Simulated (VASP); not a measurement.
# Rh4C in VASP: single point with PBEsol

Aim: the single point of Rh4C with PBEsol.

All numbers are computed with VASP 6.6.1; they aren't measurements. Logs are shortened: lines on timing, memory, paths and dates and some standing lists are left out, and cuts for length are marked.

## 1. The cell of the first run

The cell holds a slab with vacuum, 5 atoms: a = 2.673 Å, b = 2.673 Å, c = 24.670 Å, α = 90.00°, β = 90.00°, γ = 90.00°.

## 2. Single point, PBEsol

The input, INCAR:

```
SYSTEM = Rh4C
  PREC = Accurate
  ENCUT = 520
  EDIFF = 1E-6
  ISMEAR = 0
  SIGMA = 0.1
  LREAL = .False.
  LASPH = .True.
  NELM = 120
  ALGO = Normal
  ISIF = 2
  LWAVE = .False.
  LCHARG = .False.
  LDIPOL = .True.
  IDIPOL = 3
  DIPOL = 0.5 0.5 0.497
  GGA = PS
  NBANDS = 44
  GGA_COMPAT = .False.
  NELMDL = -8
```

The input, KPOINTS:

```
regular mesh
0
Gamma
  11 11 1
  0 0 0
```

The input, POSCAR:

```
Rh4C
1.0
    2.6728587948      0.0000000000      0.0000000000
    0.0000000000      2.6728587948      0.0000000000
    0.0000000000      0.0000000000     24.6699897369
Rh C
4 1
Direct
    0.5000000000      0.5000000000      0.3445481774
    0.0000000000      0.0000000000      0.4211593394
    0.5000000000      0.5000000000      0.4963714481
    0.0000000000      0.0000000000      0.5775119014
    0.0000000000      0.0000000000      0.6455438994
```

Potentials or basis: VASP PAW PBE potentials, release 64 (Rh_sv_GW, C).

Started as:

```console
$ cat potpaw_PBE.64/Rh_sv_GW/POTCAR potpaw_PBE.64/C/POTCAR > POTCAR
$ mpirun -np 1 vasp_std > vasp.out
```

OUTCAR:

```text
SYSTEM = Rh4C
   PREC = Accurate
   ENCUT = 520
   EDIFF = 1E-6
   ISMEAR = 0
   LREAL = .False.
   LASPH = .True.
   NELM = 120
   ISIF = 2
   GGA = PS
   NELMDL = -8

 ion  position               nearest neighbor table
   1  0.500  0.500  0.345-
   2  0.000  0.000  0.421-   3 2.65   3 2.65   3 2.65   3 2.65
   3  0.500  0.500  0.496-   2 2.65   2 2.65   2 2.65   2 2.65
   4  0.000  0.000  0.578-   5 1.68
   5  0.000  0.000  0.646-   4 1.68

  LATTYP: Found a simple tetragonal cell.
 ALAT       =     2.6728587948
 C/A-ratio  =     9.2298140796

  Lattice vectors:

 A1 = (   2.6728587948,   0.0000000000,   0.0000000000)
 A2 = (   0.0000000000,   2.6728587948,   0.0000000000)
 A3 = (   0.0000000000,   0.0000000000,  24.6699897369)

Analysis of symmetry for initial positions (statically):
=====================================================================
 Subroutine PRICEL returns:
 Original cell was already a primitive cell.

 Routine SETGRP: Setting up the symmetry group for a
 simple tetragonal supercell.

 Subroutine GETGRP returns: Found  8 space group operations
 (whereof  8 operations were pure point group operations)
 out of a pool of 16 trial point group operations.

The static configuration has the point symmetry C_4v.

Analysis of symmetry for dynamics (positions and initial velocities):
=====================================================================
 Subroutine PRICEL returns:
 Original cell was already a primitive cell.

 Routine SETGRP: Setting up the symmetry group for a
 simple tetragonal supercell.

 Subroutine GETGRP returns: Found  8 space group operations
 (whereof  8 operations were pure point group operations)
 out of a pool of 16 trial point group operations.

The dynamic configuration has the point symmetry C_4v.

 Subroutine INISYM returns: Found  8 space group operations
 (whereof  8 operations are pure point group operations),
 and found     1 'primitive' translations

----------------------------------------------------------------------------------------

                                     Primitive cell

  volume of cell :     176.2467

  direct lattice vectors                    reciprocal lattice vectors
     2.672858795  0.000000000  0.000000000     0.374131249  0.000000000  0.000000000
     0.000000000  2.672858795  0.000000000     0.000000000  0.374131249  0.000000000
     0.000000000  0.000000000 24.669989737     0.000000000  0.000000000  0.040535080

  length of vectors
     2.672858795  2.672858795 24.669989737     0.374131249  0.374131249  0.040535080

  position of ions in fractional coordinates (direct lattice)
     0.500000000  0.500000000  0.344548177
     0.000000000  0.000000000  0.421159339
     0.500000000  0.500000000  0.496371448
     0.000000000  0.000000000  0.577511901
     0.000000000  0.000000000  0.645543899

  ion indices of the primitive-cell ions
   primitive index   ion index
                 1           1
                 2           2
                 3           3
                 4           4
                 5           5

----------------------------------------------------------------------------------------

 KPOINTS: regular mesh

Automatic generation of k-mesh.
 Grid dimensions read from file:
 generate k-points for:   11   11    1

 Generating k-lattice:

  Cartesian coordinates                     Fractional coordinates (reciprocal lattice)
     0.034011932  0.000000000  0.000000000     0.090909091  0.000000000  0.000000000
     0.000000000  0.034011932  0.000000000     0.000000000  0.090909091  0.000000000
     0.000000000  0.000000000  0.040535080     0.000000000  0.000000000  1.000000000

  Length of vectors
     0.034011932  0.034011932  0.040535080

  Shift w.r.t. Gamma in fractional coordinates (k-lattice)
     0.000000000  0.000000000  0.000000000

 Subroutine IBZKPT returns following result:
 ===========================================

 Found     21 irreducible k-points:

 Following reciprocal coordinates:
            Coordinates               Weight
  0.000000  0.000000  0.000000      1.000000
  0.090909  0.000000  0.000000      4.000000
  0.181818  0.000000  0.000000      4.000000
  0.272727  0.000000  0.000000      4.000000
  0.363636  0.000000  0.000000      4.000000
  0.454545  0.000000  0.000000      4.000000
[... 13 lines left out ...]
  0.454545  0.363636  0.000000      8.000000
  0.454545  0.454545  0.000000      4.000000
   k-points           NKPTS =     21   k-points in BZ     NKDIM =     21   number of bands    NBANDS=     44
   number of dos      NEDOS =    301   number of ions     NIONS =      5
   total plane-waves  NPLWV =  76800
   dimension x,y,z NGX =    20 NGY =   20 NGZ =  192
   dimension x,y,z NGXF=    40 NGYF=   40 NGZF=  384
   ions per type =               4   1
   NGX,Y,Z   is equivalent  to a cutoff of  12.44, 12.44, 12.94 a.u.
   NGXF,Y,Z  is equivalent  to a cutoff of  24.88, 24.88, 25.88 a.u.
 SYSTEM =  Rh4C
   PREC   = accura    normal or accurate (medium, high low for compatibility)
   ISTART =      0    job   : 0-new  1-cont  2-samecut
   ICHARG =      2    charge: 1-file 2-atom 10-const
   ISPIN  =      1    spin polarized calculation?
   LNONCOLLINEAR =      F non collinear calculations
   LSORBIT =      F    spin-orbit coupling
   LASPH  =      T    aspherical Exc in radial PAW
   ENCUT  =  520.0 eV  38.22 Ry    6.18 a.u.   4.97  4.97 45.87*2*pi/ulx,y,z
   NELM   =    120;   NELMIN=  2; NELMDL= -8     # of ELM steps
   EDIFF  = 0.1E-05   stopping-criterion for ELM
   LREAL  =      F    real-space projection
   EDIFFG = 0.1E-04   stopping-criterion for IOM
   NSW    =      0    number of steps for IOM
   IBRION =     -1    ionic relax: 0-MD 1-quasi-New 2-CG
   NFREE  =      0    steps in history (QN), initial steepest desc. (CG)
   ISIF   =      2    stress and relaxation
   ISYM   =      2    0-nonsym 1-usesym 2-fastsym
   POTIM  = 0.5000    time-step for ionic-motion
   TEBEG  =    0.0;   TEEND  =   0.0 temperature during run
   PSTRESS=    0.0 pullay stress
   NELECT =      72.0000    total number of electrons
   NUPDOWN=      -1.0000    fix difference up-down
   EMIN   =  10.00;   EMAX   =-10.00  energy-range for DOS
   EFERMI =   0.00;   METHOD = LEGACY
   ISMEAR =     0;   SIGMA  =   0.10  broadening in eV -4-tet -1-fermi 0-gaus
   EFERMI_NEDOS =   21; number of points for ismear=-14 and -15
   IALGO  =     38    algorithm
   IMIX   =      4    mixing-type and parameters
     AMIX     =   0.40;   BMIX     =  1.00
     AMIX_MAG =   1.60;   BMIX_MAG =  1.00
  volume/ion in A,a.u.               =      35.25       237.87
  Fermi-wavevector in a.u.,A,eV,Ry     =   1.214727  2.295501 20.076234  1.475562
  Thomas-Fermi vector in A             =   2.350137
   LORBIT       =      0    0 simple, 1 ext, 2 COOP (PROOUT), +10 PAW based schemes
   GGA     = PS    functional components
   LHFCALC =     F    Hartree Fock is set to
   AEXX    =    0.0000 exact exchange contribution
   IVDW    =     0    specifies the selected vdW correction
   LEPSILON=     F    determine dielectric tensor
   LRPA    =     F    only Hartree local field effects (RPA)
 non-spin polarized calculation
 Gauss-broadening in eV      SIGMA  =   0.10
  energy-cutoff  :      520.00
  volume of cell :      176.25
 maximum number of plane-waves:      4777
 NGX is ok and might be reduce to    20
   NGX =  9   NGY =  9   NGZ = 91

 dipolmoment           0.000000      0.000000     -1.089881 electrons x Angstroem

 number of electron      71.9999971 magnetization

 dipolmoment           0.000000      0.000000      0.052354 electrons x Angstroem

 Free energy of the ion-electron system (eV)
  ---------------------------------------------------
  ext. energy  EPLUGINS =         0.00000000
  ---------------------------------------------------
  free energy    TOTEN  =       -33.59889825 eV

  energy without entropy =      -33.57514523  energy(sigma->0) =      -33.58702174

 E-fermi :  -0.1071     XC(G=0):  -5.8170

 val. band max:       -0.1158481690   @ k =   0.1818   0.1818   0.0000
 cond. band min:      -0.0285933848   @ k =   0.4545   0.3636   0.0000
 fundamental gap:      0.0872547842
 Fermi energy:        -0.1070874427

 k-point     1 :       0.0000    0.0000    0.0000
  band No.  band energies     occupation
      1     -79.0798      2.00000
      2     -78.9774      2.00000
      3     -78.7466      2.00000
      4     -78.2285      2.00000
      5     -47.6737      2.00000
      6     -47.0035      2.00000
[... 36 lines left out ...]
     43       3.8912      0.00000
     44       3.8912      0.00000

 k-point     2 :       0.0909    0.0000    0.0000
  band No.  band energies     occupation
      1     -79.0764      2.00000
      2     -78.9733      2.00000
      3     -78.7442      2.00000
      4     -78.2254      2.00000
      5     -47.6697      2.00000
      6     -46.9992      2.00000
[... 36 lines left out ...]
     43       3.6234      0.00000
     44       3.9349      0.00000

 k-point     3 :       0.1818    0.0000    0.0000
  band No.  band energies     occupation
      1     -79.0673      2.00000
      2     -78.9622      2.00000
      3     -78.7378      2.00000
      4     -78.2171      2.00000
      5     -47.6587      2.00000
      6     -46.9912      2.00000
[... 36 lines left out ...]
     43       4.0469      0.00000
     44       4.4014      0.00000

 k-point     4 :       0.2727    0.0000    0.0000
  band No.  band energies     occupation
      1     -79.0554      2.00000
      2     -78.9476      2.00000
      3     -78.7295      2.00000
      4     -78.2062      2.00000
      5     -47.6454      2.00000
      6     -47.0038      2.00000
[... 741 lines left out ...]
     43       6.8008      0.00000
     44       7.3551      0.00000

 k-point    20 :       0.4545    0.3636    0.0000
  band No.  band energies     occupation
      1     -79.0053      2.00000
      2     -78.8920      2.00000
      3     -78.6842      2.00000
      4     -78.1567      2.00000
      5     -47.5802      2.00000
      6     -47.0907      2.00000
[... 36 lines left out ...]
     43       5.9613      0.00000
     44       7.6239      0.00000

 k-point    21 :       0.4545    0.4545    0.0000
  band No.  band energies     occupation
      1     -78.9993      2.00000
      2     -78.8858      2.00000
      3     -78.6780      2.00000
      4     -78.1505      2.00000
      5     -47.5713      2.00000
      6     -47.0935      2.00000
[... 36 lines left out ...]
     43       7.0528      0.00000
     44       7.9443      0.00000

------------------------ aborting loop because EDIFF is reached ----------------------------------------

 vacuum level on the upper side and lower side of the slab       (xc-potential included)         0.325        -0.961

  FORCE on cell =-STRESS in cart. coord.  units (eV):
  Direction    XX          YY          ZZ          XY          YZ          ZX
  --------------------------------------------------------------------------------------
  -------------------------------------------------------------------------------------
  Total       -1.4636244     -1.4636244     -1.9699694      0.0000000      0.0000000      0.0000000
  in kB      -13.3051329    -13.3051329    -17.9080818      0.0000000      0.0000000      0.0000000
  external PRESSURE =     -14.8394492 kB  Pullay stress =       0.0000000 kB

 VOLUME and BASIS-vectors are now :
 -----------------------------------------------------------------------------
  energy-cutoff  :      520.00
  volume of cell :      176.25
      direct lattice vectors                 reciprocal lattice vectors
     2.672858795  0.000000000  0.000000000     0.374131249  0.000000000  0.000000000
     0.000000000  2.672858795  0.000000000     0.000000000  0.374131249  0.000000000
     0.000000000  0.000000000 24.669989737     0.000000000  0.000000000  0.040535080

 POSITION                                       TOTAL-FORCE (eV/Angst)
 -----------------------------------------------------------------------------------
      1.33643      1.33643      8.50000         0.000000      0.000000      0.661685
      0.00000      0.00000     10.39000         0.000000      0.000000     -0.658059
      1.33643      1.33643     12.24548         0.000000      0.000000     -0.016309
      0.00000      0.00000     14.24721         0.000000      0.000000     -0.146943
      0.00000      0.00000     15.92556         0.000000     -0.000000      0.159626
 -----------------------------------------------------------------------------------
    total drift:                               -0.000000      0.000000      0.003853

  FREE ENERGIE OF THE ION-ELECTRON SYSTEM (eV)
  ---------------------------------------------------
  free  energy   TOTEN  =       -33.5988982522 eV

  energy  without entropy=      -33.5751452294  energy(sigma->0) =      -33.58702174

 vacuum level on the upper side and lower side of the slab         6.059         4.737
```

It took 16 min on 1 thread of Intel Xeon 6975P-C (Granite Rapids), shared host; peak memory 0.34 GiB.

What came out:

- Free energy: -33.5989 eV
- Largest force: 0.662 eV/Å
- Band gap on the k mesh: zero (bands 36 and 37 overlap by 1.60 eV)

Forces on the atoms (eV/Å):
```
Rh   0.000  0.000  0.662
Rh   0.000  0.000 -0.658
Rh   0.000  0.000 -0.016
Rh   0.000  0.000 -0.147
C    0.000  0.000  0.160
```

Levels at points of the mesh, in eV from the Fermi level:
```
           k point  band 33  band 34  band 35  band 36  band 37  band 38  band 39  band 40
(0.00, 0.00, 0.00)    -0.83    -0.83    -0.77    -0.19     0.27     0.44     0.58     0.58
```

Caveat: the PAW data sets were made with another functional, which shifts forces and pressure a little.

The gap in the log of VASP goes by the Fermi energy; the results here count the filled bands.